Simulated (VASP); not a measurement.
# KCdF3 (Pm-3m) in VASP: further runs

Runs on KCdF3. Level: PBEsol+D4. Tasks: single point.

Program: VASP 6.6.1. These are calculated values, not measurements. Logs are shortened: lines on timing, memory, paths and dates and some standing lists are left out, and cuts for length are marked.

### Step 1. The cell of the first run

Symmetry: Pm-3m, No. 221, cubic system. Conventional cell: a = 4.397 Å, b = 4.397 Å, c = 4.397 Å, α = 90.00°, β = 90.00°, γ = 90.00°. Within 4.1 Å of K (site symmetry m-3m) lie 12 F at 3.11 Å and 8 Cd at 3.81 Å. Cd (site symmetry m-3m) has 6 F at 2.20 Å within 2.9 Å. Within 2.9 Å of F (site symmetry 4/mmm) lie 2 Cd at 2.20 Å.

### Step 2. Single point, PBEsol+D4

Contents of INCAR:

```
SYSTEM = KCdF3
ALGO     = Normal         ! electronic algorithm
EDIFF    = 1E-6           ! SCF threshold, eV
ENCUT    = 600            ! plane-wave cutoff, eV
GGA      = PS             ! functional
GGA_COMPAT= .False.      
ISIF     = 2              ! what is computed and relaxed
ISMEAR   = 0              ! smearing method
IVDW     = 13             ! dispersion correction
LASPH    = .True.         ! aspherical terms in the spheres
LCHARG   = .False.        ! write CHGCAR
LREAL    = .False.        ! projectors in reciprocal space
LWAVE    = .False.        ! write WAVECAR
NBANDS   = 29             ! bands
NELM     = 120            ! most SCF steps
PREC     = Accurate       ! precision mode
SIGMA    = 0.01           ! smearing width, eV
```

Contents of KPOINTS:

```
k-points
0
Gamma
  4 4 4
  0 0 0
```

Contents of POSCAR:

```
KCdF3
1.0
    4.3966475622      0.0000000000      0.0000000000
    0.0000000000      4.3966475622      0.0000000000
    0.0000000000      0.0000000000      4.3966475622
K Cd F
1 1 3
Direct
    0.0000000000      0.0000000000      0.0000000000
    0.5000000000      0.5000000000      0.5000000000
    0.0000000000      0.5000000000      0.5000000000
    0.5000000000      0.0000000000      0.5000000000
    0.5000000000      0.5000000000      0.0000000000
```

Potentials or basis: VASP PAW PBE potentials, release 64 (K_sv, Cd, F).

Launch:

```sh
> cat potpaw_PBE.64/K_sv/POTCAR potpaw_PBE.64/Cd/POTCAR potpaw_PBE.64/F/POTCAR > POTCAR
> mpirun -np 1 vasp_std > vasp.out
```

OUTCAR:

```text
SYSTEM = KCdF3
   EDIFF = 1E-6
   ENCUT = 600
   GGA = PS
   ISIF = 2
   ISMEAR = 0
   IVDW = 13
   LASPH = .True.
   LREAL = .False.
   NELM = 120
   PREC = Accurate

 ion  position               nearest neighbor table
   1  0.000  0.000  0.000-
   2  0.500  0.500  0.500-   3 2.20   4 2.20   5 2.20   5 2.20   4 2.20   3 2.20
   3  0.000  0.500  0.500-   2 2.20   2 2.20
   4  0.500  0.000  0.500-   2 2.20   2 2.20
   5  0.500  0.500  0.000-   2 2.20   2 2.20

  LATTYP: Found a simple cubic cell.
 ALAT       =     4.3966475622

  Lattice vectors:

 A1 = (   4.3966475622,   0.0000000000,   0.0000000000)
 A2 = (   0.0000000000,   4.3966475622,   0.0000000000)
 A3 = (   0.0000000000,   0.0000000000,   4.3966475622)

Analysis of symmetry for initial positions (statically):
=====================================================================
 Subroutine PRICEL returns:
 Original cell was already a primitive cell.

 Routine SETGRP: Setting up the symmetry group for a
 simple cubic supercell.

 Subroutine GETGRP returns: Found 48 space group operations
 (whereof 48 operations were pure point group operations)
 out of a pool of 48 trial point group operations.

The static configuration has the point symmetry O_h .

Analysis of symmetry for dynamics (positions and initial velocities):
=====================================================================
 Subroutine PRICEL returns:
 Original cell was already a primitive cell.

 Routine SETGRP: Setting up the symmetry group for a
 simple cubic supercell.

 Subroutine GETGRP returns: Found 48 space group operations
 (whereof 48 operations were pure point group operations)
 out of a pool of 48 trial point group operations.

The dynamic configuration has the point symmetry O_h .

 Subroutine INISYM returns: Found 48 space group operations
 (whereof 48 operations are pure point group operations),
 and found     1 'primitive' translations

----------------------------------------------------------------------------------------

                                     Primitive cell

  volume of cell :      84.9894

  direct lattice vectors                    reciprocal lattice vectors
     4.396647562  0.000000000  0.000000000     0.227446022  0.000000000  0.000000000
     0.000000000  4.396647562  0.000000000     0.000000000  0.227446022  0.000000000
     0.000000000  0.000000000  4.396647562     0.000000000  0.000000000  0.227446022

  length of vectors
     4.396647562  4.396647562  4.396647562     0.227446022  0.227446022  0.227446022

  position of ions in fractional coordinates (direct lattice)
     0.000000000  0.000000000  0.000000000
     0.500000000  0.500000000  0.500000000
     0.000000000  0.500000000  0.500000000
     0.500000000  0.000000000  0.500000000
     0.500000000  0.500000000  0.000000000

  ion indices of the primitive-cell ions
   primitive index   ion index
                 1           1
                 2           2
                 3           3
                 4           4
                 5           5

----------------------------------------------------------------------------------------

 KPOINTS: k-points

Automatic generation of k-mesh.
 Grid dimensions read from file:
 generate k-points for:    4    4    4

 Generating k-lattice:

  Cartesian coordinates                     Fractional coordinates (reciprocal lattice)
     0.056861506  0.000000000  0.000000000     0.250000000  0.000000000  0.000000000
     0.000000000  0.056861506  0.000000000     0.000000000  0.250000000  0.000000000
     0.000000000  0.000000000  0.056861506     0.000000000  0.000000000  0.250000000

  Length of vectors
     0.056861506  0.056861506  0.056861506

  Shift w.r.t. Gamma in fractional coordinates (k-lattice)
     0.000000000  0.000000000  0.000000000

 Subroutine IBZKPT returns following result:
 ===========================================

 Found     10 irreducible k-points:

 Following reciprocal coordinates:
            Coordinates               Weight
  0.000000  0.000000  0.000000      1.000000
  0.250000  0.000000  0.000000      6.000000
  0.500000  0.000000  0.000000      3.000000
  0.250000  0.250000  0.000000     12.000000
  0.500000  0.250000  0.000000     12.000000
  0.500000  0.500000  0.000000      3.000000
  0.250000  0.250000  0.250000      8.000000
  0.500000  0.250000  0.250000     12.000000
  0.500000  0.500000  0.250000      6.000000
  0.500000  0.500000  0.500000      1.000000
   k-points           NKPTS =     10   k-points in BZ     NKDIM =     10   number of bands    NBANDS=     29
   number of dos      NEDOS =    301   number of ions     NIONS =      5
   total plane-waves  NPLWV =  46656
   dimension x,y,z NGX =    36 NGY =   36 NGZ =   36
   dimension x,y,z NGXF=    72 NGYF=   72 NGZF=   72
   ions per type =               1   1   3
   NGX,Y,Z   is equivalent  to a cutoff of  13.61, 13.61, 13.61 a.u.
   NGXF,Y,Z  is equivalent  to a cutoff of  27.22, 27.22, 27.22 a.u.
 SYSTEM =  KCdF3
   PREC   = accura    normal or accurate (medium, high low for compatibility)
   ISTART =      0    job   : 0-new  1-cont  2-samecut
   ICHARG =      2    charge: 1-file 2-atom 10-const
   ISPIN  =      1    spin polarized calculation?
   LNONCOLLINEAR =      F non collinear calculations
   LSORBIT =      F    spin-orbit coupling
   LASPH  =      T    aspherical Exc in radial PAW
   ENCUT  =  600.0 eV  44.10 Ry    6.64 a.u.   8.78  8.78  8.78*2*pi/ulx,y,z
   NELM   =    120;   NELMIN=  2; NELMDL= -5     # of ELM steps
   EDIFF  = 0.1E-05   stopping-criterion for ELM
   LREAL  =      F    real-space projection
   EDIFFG = 0.1E-04   stopping-criterion for IOM
   NSW    =      0    number of steps for IOM
   IBRION =     -1    ionic relax: 0-MD 1-quasi-New 2-CG
   NFREE  =      0    steps in history (QN), initial steepest desc. (CG)
   ISIF   =      2    stress and relaxation
   ISYM   =      2    0-nonsym 1-usesym 2-fastsym
   POTIM  = 0.5000    time-step for ionic-motion
   TEBEG  =    0.0;   TEEND  =   0.0 temperature during run
   PSTRESS=    0.0 pullay stress
   NELECT =      42.0000    total number of electrons
   NUPDOWN=      -1.0000    fix difference up-down
   EMIN   =  10.00;   EMAX   =-10.00  energy-range for DOS
   EFERMI =   0.00;   METHOD = LEGACY
   ISMEAR =     0;   SIGMA  =   0.01  broadening in eV -4-tet -1-fermi 0-gaus
   EFERMI_NEDOS =   21; number of points for ismear=-14 and -15
   IALGO  =     38    algorithm
   IMIX   =      4    mixing-type and parameters
     AMIX     =   0.40;   BMIX     =  1.00
     AMIX_MAG =   1.60;   BMIX_MAG =  1.00
  volume/ion in A,a.u.               =      17.00       114.71
  Fermi-wavevector in a.u.,A,eV,Ry     =   1.294304  2.445880 22.792789  1.675223
  Thomas-Fermi vector in A             =   2.425895
   LORBIT       =      0    0 simple, 1 ext, 2 COOP (PROOUT), +10 PAW based schemes
   GGA     = PS    functional components
   LHFCALC =     F    Hartree Fock is set to
   AEXX    =    0.0000 exact exchange contribution
   IVDW    =    13    specifies the selected vdW correction
   LEPSILON=     F    determine dielectric tensor
   LRPA    =     F    only Hartree local field effects (RPA)
 non-spin polarized calculation
 Gauss-broadening in eV      SIGMA  =   0.01
  energy-cutoff  :      600.00
  volume of cell :       84.99
 maximum number of plane-waves:      2897
 NGX is ok and might be reduce to    36
   NGX = 17   NGY = 17   NGZ = 17

 number of electron      41.9999955 magnetization

 Free energy of the ion-electron system (eV)
  ---------------------------------------------------
  ext. energy  EPLUGINS =         0.00000000
  ---------------------------------------------------
  free energy    TOTEN  =       -20.16610681 eV

  energy without entropy =      -20.16610681  energy(sigma->0) =      -20.16610681

 E-fermi :  -1.5704     XC(G=0):  -9.1750

 val. band max:       -1.6450968922   @ k =   0.5000   0.5000   0.5000
 cond. band min:       1.2882801315   @ k =   0.0000   0.0000   0.0000
 fundamental gap:      2.9333770237
 Fermi energy:        -1.5703662264

 k-point     1 :       0.0000    0.0000    0.0000
  band No.  band energies     occupation
      1     -29.1427      2.00000
      2     -22.4647      2.00000
      3     -22.1617      2.00000
      4     -22.1617      2.00000
      5     -12.6680      2.00000
      6     -12.6680      2.00000
[... 21 lines left out ...]
     28       8.6717      0.00000
     29      10.3903      0.00000

 k-point     2 :       0.2500    0.0000    0.0000
  band No.  band energies     occupation
      1     -29.1400      2.00000
      2     -22.4208      2.00000
      3     -22.1686      2.00000
      4     -22.1603      2.00000
      5     -12.6776      2.00000
      6     -12.6613      2.00000
[... 21 lines left out ...]
     28       8.7508      0.00000
     29      10.4083      0.00000

 k-point     3 :       0.5000    0.0000    0.0000
  band No.  band energies     occupation
      1     -29.1373      2.00000
      2     -22.3751      2.00000
      3     -22.1767      2.00000
      4     -22.1588      2.00000
      5     -12.6872      2.00000
      6     -12.6546      2.00000
[... 21 lines left out ...]
     28       9.2335      0.00000
     29       9.7256      0.00000

 k-point     4 :       0.2500    0.2500    0.0000
  band No.  band energies     occupation
      1     -29.1376      2.00000
      2     -22.3742      2.00000
      3     -22.1706      2.00000
      4     -22.1635      2.00000
      5     -12.6876      2.00000
      6     -12.6713      2.00000
[... 149 lines left out ...]
     28       8.9988      0.00000
     29       9.6923      0.00000

 k-point     9 :       0.5000    0.5000    0.2500
  band No.  band energies     occupation
      1     -29.1312      2.00000
      2     -22.2185      2.00000
      3     -22.1764      2.00000
      4     -22.1764      2.00000
      5     -12.7219      2.00000
      6     -12.7219      2.00000
[... 21 lines left out ...]
     28       9.2281      0.00000
     29       9.2850      0.00000

 k-point    10 :       0.5000    0.5000    0.5000
  band No.  band energies     occupation
      1     -29.1295      2.00000
      2     -22.1734      2.00000
      3     -22.1734      2.00000
      4     -22.1734      2.00000
      5     -12.7363      2.00000
      6     -12.7363      2.00000
[... 21 lines left out ...]
     28       9.6729      0.00000
     29       9.6729      0.00000

------------------------ aborting loop because EDIFF is reached ----------------------------------------

  DFT-D4 for vdW energy calculation

  Edisp (eV):   -0.31524

  FORCE on cell =-STRESS in cart. coord.  units (eV):
  Direction    XX          YY          ZZ          XY          YZ          ZX
  --------------------------------------------------------------------------------------
  -------------------------------------------------------------------------------------
  Total      -0.33408    -0.33408    -0.33408    -0.00000    -0.00000     0.00000
  in kB      -6.29788    -6.29788    -6.29788    -0.00000    -0.00000     0.00000
  external pressure =       -6.30 kB  Pullay stress =        0.00 kB

 VOLUME and BASIS-vectors are now :
 -----------------------------------------------------------------------------
  energy-cutoff  :      600.00
  volume of cell :       84.99
      direct lattice vectors                 reciprocal lattice vectors
     4.396647562  0.000000000  0.000000000     0.227446022  0.000000000  0.000000000
     0.000000000  4.396647562  0.000000000     0.000000000  0.227446022  0.000000000
     0.000000000  0.000000000  4.396647562     0.000000000  0.000000000  0.227446022

 POSITION                                       TOTAL-FORCE (eV/Angst)
 -----------------------------------------------------------------------------------
      0.00000      0.00000      0.00000         0.000000      0.000000      0.000000
      2.19832      2.19832      2.19832         0.000000      0.000000      0.000000
      0.00000      2.19832      2.19832         0.000000      0.000000      0.000000
      2.19832      0.00000      2.19832         0.000000      0.000000      0.000000
      2.19832      2.19832      0.00000         0.000000      0.000000      0.000000
 -----------------------------------------------------------------------------------
    total drift:                                0.000000      0.000000      0.000000

  FREE ENERGIE OF THE ION-ELECTRON SYSTEM (eV)
  ---------------------------------------------------
  free  energy   TOTEN  =       -20.4813469409 eV

  energy  without entropy=      -20.4813469409  energy(sigma->0) =      -20.48134694
```

It took 47 s on 1 thread of Intel Xeon 8259CL, shared host; peak memory 0.22 GiB.

What came out:

| Property | Result |
| --- | --- |
| Free energy | -20.4813 eV |
| Pressure | -0.6 GPa |
| Band gap on the k mesh | 2.93 eV (least direct gap 4.65 eV) |
| Dispersion energy per atom | -0.063 eV |

Levels at points of the mesh, in eV from the valence-band top:
| k point | band 19 | band 20 | band 21 | band 22 | band 23 | band 24 |
| --- | --- | --- | --- | --- | --- | --- |
| (0.00, 0.00, 0.00) | -1.72 | -1.72 | -1.72 | 2.93 | 8.22 | 8.22 |
| (0.50, 0.00, 0.00) | -1.74 | -1.59 | -1.59 | 5.47 | 6.86 | 8.94 |
| (0.50, 0.50, 0.00) | -1.64 | -1.38 | 0.00 | 6.85 | 8.53 | 8.53 |
| (0.50, 0.50, 0.50) | -1.37 | 0.00 | 0.00 | 7.64 | 7.64 | 7.64 |

Caveat: the PAW data sets were made with another functional, which shifts forces and pressure a little. A k mesh can miss the band edges.

[end of part 1 of 2]
